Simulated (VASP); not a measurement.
# SiC2N4 (P1) in VASP: notebook, part 3 of 3

VASP 6.6.1.

## 5. Single point, PBEsol

Input file INCAR:

```
SYSTEM = SiC2N4
  PREC = Accurate
  ENCUT = 520
  EDIFF = 1E-6
  ISMEAR = -1
  SIGMA = 0.1034
  LREAL = Auto
  LASPH = .TRUE.
  NELM = 120
  ALGO = Normal
  ISIF = 2
  LWAVE = .FALSE.
  LCHARG = .FALSE.
  GGA = PS
  NBANDS = 84
  GGA_COMPAT = .FALSE.
  ISYM = -1
```

Input file KPOINTS:

```
explicit points
4
Reciprocal
  0.25000000   0.25000000   0.25000000 2
  0.25000000   0.25000000   0.75000000 2
  0.25000000   0.75000000   0.25000000 2
  0.25000000   0.75000000   0.75000000 2
```

Input file POSCAR:

```
SiC2N4
1.0
   -6.7991207829      6.7991207829      0.0000000000
    0.0000000000      6.7991207829     -6.7991207829
   -6.7991207829      0.0000000000     -6.7991207829
Si C N
4 8 16
Direct
   -0.0650934164      0.0720401969     -0.0073009440
    0.6259556398      0.4489298098      0.4166216619
    0.7167109771      0.8055648186      0.7385590961
    0.3816011780      0.1952585551      0.1675129089
    0.8480449435      0.9366721380      0.3763674866
    0.5161673269      0.3304421368      0.8045885894
    0.3294751000      0.9555314882      0.8697912846
    0.9744801882      0.3597262908      0.2607373154
    0.8090735811      0.4383702092      0.8760463581
    0.4793882333      0.8335943251      0.3074636511
    0.8291378665      0.9252002870      0.8781352311
    0.4541902694      0.3544959087      0.2969874436
    0.8925678325      1.0037330881      0.2256841067
    0.5895008528      0.3439736658      0.6489080928
    0.4903512684      0.9004237012      0.8248801101
    0.1383148689      0.2741859660      0.2217215355
    0.8514129525      0.2879392149      0.8951971430
    0.4942868508      0.6769876793      0.4005309049
    0.7748112099      0.8495585215      0.8564166141
    0.4223728467      0.3215364265      0.2100537769
    0.1779730113      1.0376194548      0.8687193813
    0.8262674954      0.4330519480      0.3123436938
    0.7986495862      0.8674084765      0.5363512602
    0.4886431799      0.2645155245     -0.0401853429
    0.8725050178      1.0171622509      0.8914109917
    0.5327474854      0.3877988911      0.3393993979
    0.7636605770      0.5950218608      0.8276120810
    0.4645713910     -0.0208160738      0.2284902783
```

Command:

```sh
> cat potpaw_PBE.64/Si/POTCAR potpaw_PBE.64/C/POTCAR potpaw_PBE.64/N/POTCAR > POTCAR
> mpirun -np 1 vasp_std > vasp.out
```

Run time: 4.4 min. Hardware: 1 thread of AMD EPYC 9R45 (Zen 5), shared host; peak memory 0.74 GiB.

Results (log left out):

```
Free energy            : -237.5723 eV
Pressure               : -7.2 GPa
Largest force          : 10.801 eV/Å
Band gap on the k mesh : 3.01 eV (least direct gap 3.03 eV)
```

Forces on the atoms (eV/Å):
```
Si  -0.659  2.442  1.323
Si   2.130 -2.769 -3.947
Si  -1.401 -2.555 -4.657
Si   2.207 -0.603 -1.622
C   -2.162 -2.842 -1.982
C   -0.333  0.353  3.288
C    0.689  1.584  1.483
C   -7.304  4.413  6.622
C    1.454  0.894  0.016
C   -4.833 -6.033  3.126
C    0.819 -0.613  0.412
C   -1.402  1.976  0.747
N    2.612  1.640  2.250
N    1.077  0.130 -1.143
N    1.458 -1.438 -0.811
N    2.694 -1.323 -2.741
N   -1.168  0.059 -1.308
N    1.524  2.696  0.356
N    0.116  1.033  0.332
N   -0.773 -1.524 -1.074
N   -1.526 -1.720 -0.848
N    1.598 -0.934 -1.174
N    3.076  3.688  2.875
N    2.415  0.766  1.012
N   -1.878 -0.331 -0.659
N   -1.001  0.324 -1.240
N   -1.505 -1.772  1.634
N    2.077  2.460 -2.270
```

Stress tensor (GPa, compression positive):
```
-8.55  1.20  0.95
 1.20 -6.10 -1.53
 0.95 -1.53 -6.86
```

Levels at points of the mesh, in eV from the valence-band top:
| k point | band 60 | band 61 | band 62 | band 63 | band 64 | band 65 | band 66 | band 67 | band 68 | band 69 |
| --- | --- | --- | --- | --- | --- | --- | --- | --- | --- | --- |
| (0.25, 0.25, 0.25) | -0.65 | -0.54 | -0.34 | -0.28 | 0.00 | 3.13 | 3.40 | 3.53 | 3.65 | 3.83 |

Caveat: the cell stands under tension; the atoms stand as in a frame of molecular dynamics; the PAW data sets were made with another functional, which shifts forces and pressure a little; a shifted mesh leaves out Γ, where band edges can lie.

## 6. Single point, PBEsol

Input file INCAR:

```
SYSTEM = SiC2N4
PREC = Accurate ; ENCUT = 520
EDIFF = 1E-6 ; ISMEAR = -1
SIGMA = 0.1034 ; LREAL = Auto
LASPH = .TRUE. ; NELM = 120
ALGO = Normal ; ISIF = 2
LWAVE = .FALSE. ; LCHARG = .FALSE.
GGA = PS ; NBANDS = 84
GGA_COMPAT = .FALSE. ; ISYM = -1
```

KPOINTS is that of step 5.

Input file POSCAR:

```
SiC2N4
1.0
   -6.7991207829      6.7991207829      0.0000000000
    0.0000000000      6.7991207829     -6.7991207829
   -6.7991207829      0.0000000000     -6.7991207829
Si C N
4 8 16
Direct
   -0.0239240492      0.0696880545     -0.0234363391
    0.6283548471      0.4617177133      0.4122438164
    0.6945231083      0.8102464533      0.7695169224
    0.3725664804      0.2189969185      0.1588501711
    0.8603810973      0.9453969425      0.3495903479
    0.5405219465      0.3129083992      0.7698801311
    0.3316382474      0.9770390484      0.8638701514
    1.0065627922      0.3100924469      0.2794118623
    0.8356006874      0.4432734902      0.8653289429
    0.4907763234      0.8326567038      0.2911313923
    0.8091511646      0.9362325958      0.9084078217
    0.4747299839      0.3647334088      0.2699946888
    0.8859521977      0.9693313607      0.2008084639
    0.5596995732      0.4130198727      0.6200379629
    0.4828729486      0.9426568088      0.7929074467
    0.1546928689      0.2680659100      0.2542679495
    0.9046419672      0.2932142351      0.9259283959
    0.5278027284      0.6879397571      0.3352522440
    0.7661880361      0.8808627161      0.8497119237
    0.4086663686      0.3048722131      0.2402362088
    0.1725871679      1.0490181345      0.9227348947
    0.8441539257      0.3865187256      0.2950879333
    0.8236166379      0.8902699618      0.4992657298
    0.4917050464      0.2550367989     -0.0729647282
    0.8799472301      1.0172870465      0.9004953281
    0.5382282676      0.3895874312      0.3365557214
    0.7738660142      0.6024841492      0.8063855129
    0.4093860940     -0.0082296670      0.2740165324
```

Potentials or basis: VASP PAW PBE potentials, release 64 (Si, C, N).

Command:

```sh
> cat potpaw_PBE.64/Si/POTCAR potpaw_PBE.64/C/POTCAR potpaw_PBE.64/N/POTCAR > POTCAR
> mpirun -np 1 vasp_std > vasp.out
```

Wall time 4.7 min (1 thread of AMD EPYC 9R45 (Zen 5), shared host); peak memory 0.74 GiB.

It converged, with:

```yaml
Free_energy: -237.1834 eV
Pressure: -5.9 GPa
Largest_force: 11.255 eV/Å
Band_gap_on_the_k_mesh: 2.68 eV (least direct gap 2.71 eV)
```

Forces in eV/Å, atoms in the order of the input:
```
Si   0.799 -4.182 -3.379
Si   3.117  0.904  2.695
Si   0.774  3.641  0.543
Si  -0.864 -2.527  3.315
C    1.611 -0.192  1.639
C    0.299 -0.455 -2.660
C    2.509 -1.506 -2.877
C    4.887 -2.070 -3.806
C    0.770  1.091 -1.295
C    5.761  5.642 -7.852
C    1.682  1.335  2.180
C   -3.000  0.183 -1.188
N    1.491  2.548  1.269
N   -1.952 -1.478  0.046
N   -1.662  0.334  1.778
N    0.474  0.607  0.994
N    0.945 -0.698  0.395
N   -5.241 -4.959  5.946
N    0.024 -1.304 -0.032
N   -0.480  2.190 -0.955
N   -3.225  2.545  4.229
N   -3.519  1.174  1.154
N   -3.354 -3.004 -3.991
N    0.378 -0.190 -0.179
N   -1.596  0.752 -0.957
N    1.027  0.142 -0.024
N   -0.871 -1.332  0.595
N   -0.784  0.810  2.419
```

Stress tensor (GPa, compression positive):
```
-5.56 -0.41 -0.48
-0.41 -5.61 -0.93
-0.48 -0.93 -6.50
```

Levels at points of the mesh, in eV from the valence-band top:
```
           k point  band 62  band 63  band 64  band 65  band 66  band 67
(0.25, 0.25, 0.25)    -0.33    -0.13     0.00     2.71     2.90     3.22
```

Caveat: the cell stands under tension; the atoms stand as in a frame of molecular dynamics; the PAW data sets were made with another functional, which shifts forces and pressure a little; a shifted mesh leaves out Γ, where band edges can lie. A k mesh can miss the band edges.

## 7. Single point, PBEsol

Input file INCAR:

```
PREC     = Accurate       # precision mode
ENCUT    = 520            # plane-wave cutoff, eV
EDIFF    = 1E-6           # SCF threshold, eV
ISMEAR   = -1             # smearing method
SIGMA    = 0.1034         # smearing width, eV
LREAL    = Auto         
LASPH    = True           # aspherical terms in the spheres
NELM     = 120            # most SCF steps
ALGO     = Normal         # electronic algorithm
ISIF     = 2              # what is computed and relaxed
LWAVE    = False          # write WAVECAR
LCHARG   = True           # write CHGCAR
GGA      = PS             # functional
LELF     = True           # ELF
LVHAR    = True         
NBANDS   = 84             # bands
GGA_COMPAT= False        
ISYM     = -1
```

KPOINTS is that of step 6.

Input file POSCAR:

```
SiC2N4
1.0
   -6.7991207829      6.7991207829      0.0000000000
    0.0000000000      6.7991207829     -6.7991207829
   -6.7991207829      0.0000000000     -6.7991207829
Si C N
4 8 16
Direct
   -0.0320941497      0.0883893696      0.0015449056
    0.6159089732      0.4803590941      0.3832274177
    0.7339060681      0.8391533526      0.7225913698
    0.4060426470      0.2147065844      0.1307610246
    0.8957808214      0.9189277849      0.3451277121
    0.5087876228      0.3451630843      0.7843211895
    0.3369583470      0.9673525019      0.8541062419
    0.9802048254      0.3287392696      0.2876430736
    0.8503360485      0.4650307887      0.8533036381
    0.4670634780      0.8501157995      0.2781821445
    0.8768919086      0.9652815724      0.8305041461
    0.4794375044      0.3573406882      0.2753893569
    0.9351914318      0.9494373914      0.1961891166
    0.5479079015      0.4074725378      0.6347757508
    0.5049863224      0.9191497253      0.7888208154
    0.1314226543      0.3020813375      0.2034056379
    0.8960043062      0.3068285690      0.9134875962
    0.5396012392      0.6986445971      0.2992075101
    0.8010549708      0.9148267399      0.7998693763
    0.4400913141      0.2944057127      0.2208435543
    0.1863240175      0.9940443354      0.9299064838
    0.8181913041      0.3531005812      0.3696541921
    0.8239610207      0.8774966191      0.4935430046
    0.4641295692      0.2635042173     -0.0688644922
    0.9461316699      0.9942783363      0.8829682089
    0.5160357658      0.4075993924      0.3458553797
    0.7974389150      0.6190461435      0.7938094751
    0.4572223526     -0.0097662627      0.2252429467
```

Command:

```sh
> cat potpaw_PBE.64/Si/POTCAR potpaw_PBE.64/C/POTCAR potpaw_PBE.64/N/POTCAR > POTCAR
> mpirun -np 1 vasp_std > vasp.out
```

Wall time 4.6 min (1 thread of AMD EPYC 9R45 (Zen 5), shared host); peak memory 0.74 GiB.

Results (log left out):

```
Free energy            : -237.3939 eV
Pressure               : -4.3 GPa
Largest force          : 9.342 eV/Å
Band gap on the k mesh : 3.30 eV
```

Forces in eV/Å, atoms in the order of the input:
```
Si   1.818  0.702  4.053
Si  -2.234 -0.360 -2.436
Si   1.343 -0.112 -0.776
Si   0.424 -4.942 -0.772
C    0.272 -1.415 -1.105
C    2.679  1.880  2.074
C   -3.958  3.795  3.625
C    0.921 -0.476 -0.201
C   -0.433 -0.923  0.327
C   -3.339 -2.650  4.300
C    0.965 -2.255  0.703
C   -1.469  0.273 -1.060
N    1.809  1.612  0.957
N    2.900  2.269  1.614
N    1.871 -2.105 -1.951
N   -0.992 -0.257 -0.294
N   -0.252 -0.036 -0.408
N   -1.501 -2.390  1.287
N    0.456  0.273  0.830
N   -1.445  1.744 -1.924
N    0.196  1.370 -0.253
N   -0.627  2.785  1.812
N   -2.978 -2.067 -3.595
N   -2.110 -1.842 -1.211
N   -0.631  1.223 -2.406
N    2.430 -1.961  2.577
N   -0.500 -0.051 -0.016
N    4.384  5.914 -5.751
```

Stress tensor (GPa, compression positive):
```
-4.86  3.76  2.57
 3.76 -3.03 -0.03
 2.57 -0.03 -4.90
```

Levels at points of the mesh, in eV from the valence-band top:
```
           k point  band 60  band 61  band 62  band 63  band 64  band 65  band 66  band 67  band 68  band 69
(0.25, 0.25, 0.25)    -0.38    -0.20    -0.08    -0.02     0.00     3.30     3.63     3.68     4.09     4.31
```

Caveat: the cell stands under tension; the atoms stand as in a frame of molecular dynamics; the PAW data sets were made with another functional, which shifts forces and pressure a little; a shifted mesh leaves out Γ, where band edges can lie. A k mesh can miss the band edges.

## 8. Summary

| cell | smearing | gap on the mesh (eV) | pressure (GPa) | largest force (eV/Å) |
| --- | --- | --- | --- | --- |
| a = 9.524 Å, angles 60.0°, 28 atoms, atomic positions A | fermi-dirac 0.0259 eV | 3.96 | -3.6 | 5.16 |
| a = 9.524 Å, angles 60.0°, 28 atoms, atomic positions B | fermi-dirac 0.0259 eV | 3.99 | -3.7 | 4.59 |
| a = 9.524 Å, angles 60.0°, 28 atoms, atomic positions C | fermi-dirac 0.0259 eV | 3.80 | -3.9 | 4.99 |
| a = 9.615 Å, angles 60.0°, 28 atoms, atomic positions D | fermi-dirac 0.1034 eV | 3.01 | -7.2 | 10.80 |
| a = 9.615 Å, angles 60.0°, 28 atoms, atomic positions E | fermi-dirac 0.1034 eV | 2.68 | -5.9 | 11.26 |
| a = 9.615 Å, angles 60.0°, 28 atoms, atomic positions F | fermi-dirac 0.1034 eV | 3.30 | -4.3 | 9.34 |

Alike in all rows: task single point; level PBEsol; potentials or basis VASP PAW PBE potentials, release 64 (Si, C, N); no spin polarisation; k mesh 2 × 2 × 2, shifted; cutoff (eV) 520.

Caveats: the cell stands under tension; the atoms stand as in a frame of molecular dynamics; the PAW data sets were made with another functional, which shifts forces and pressure a little; a shifted mesh leaves out Γ, where band edges can lie.

Total energies depend on the potentials used, so only differences within one code and one set of settings carry meaning.
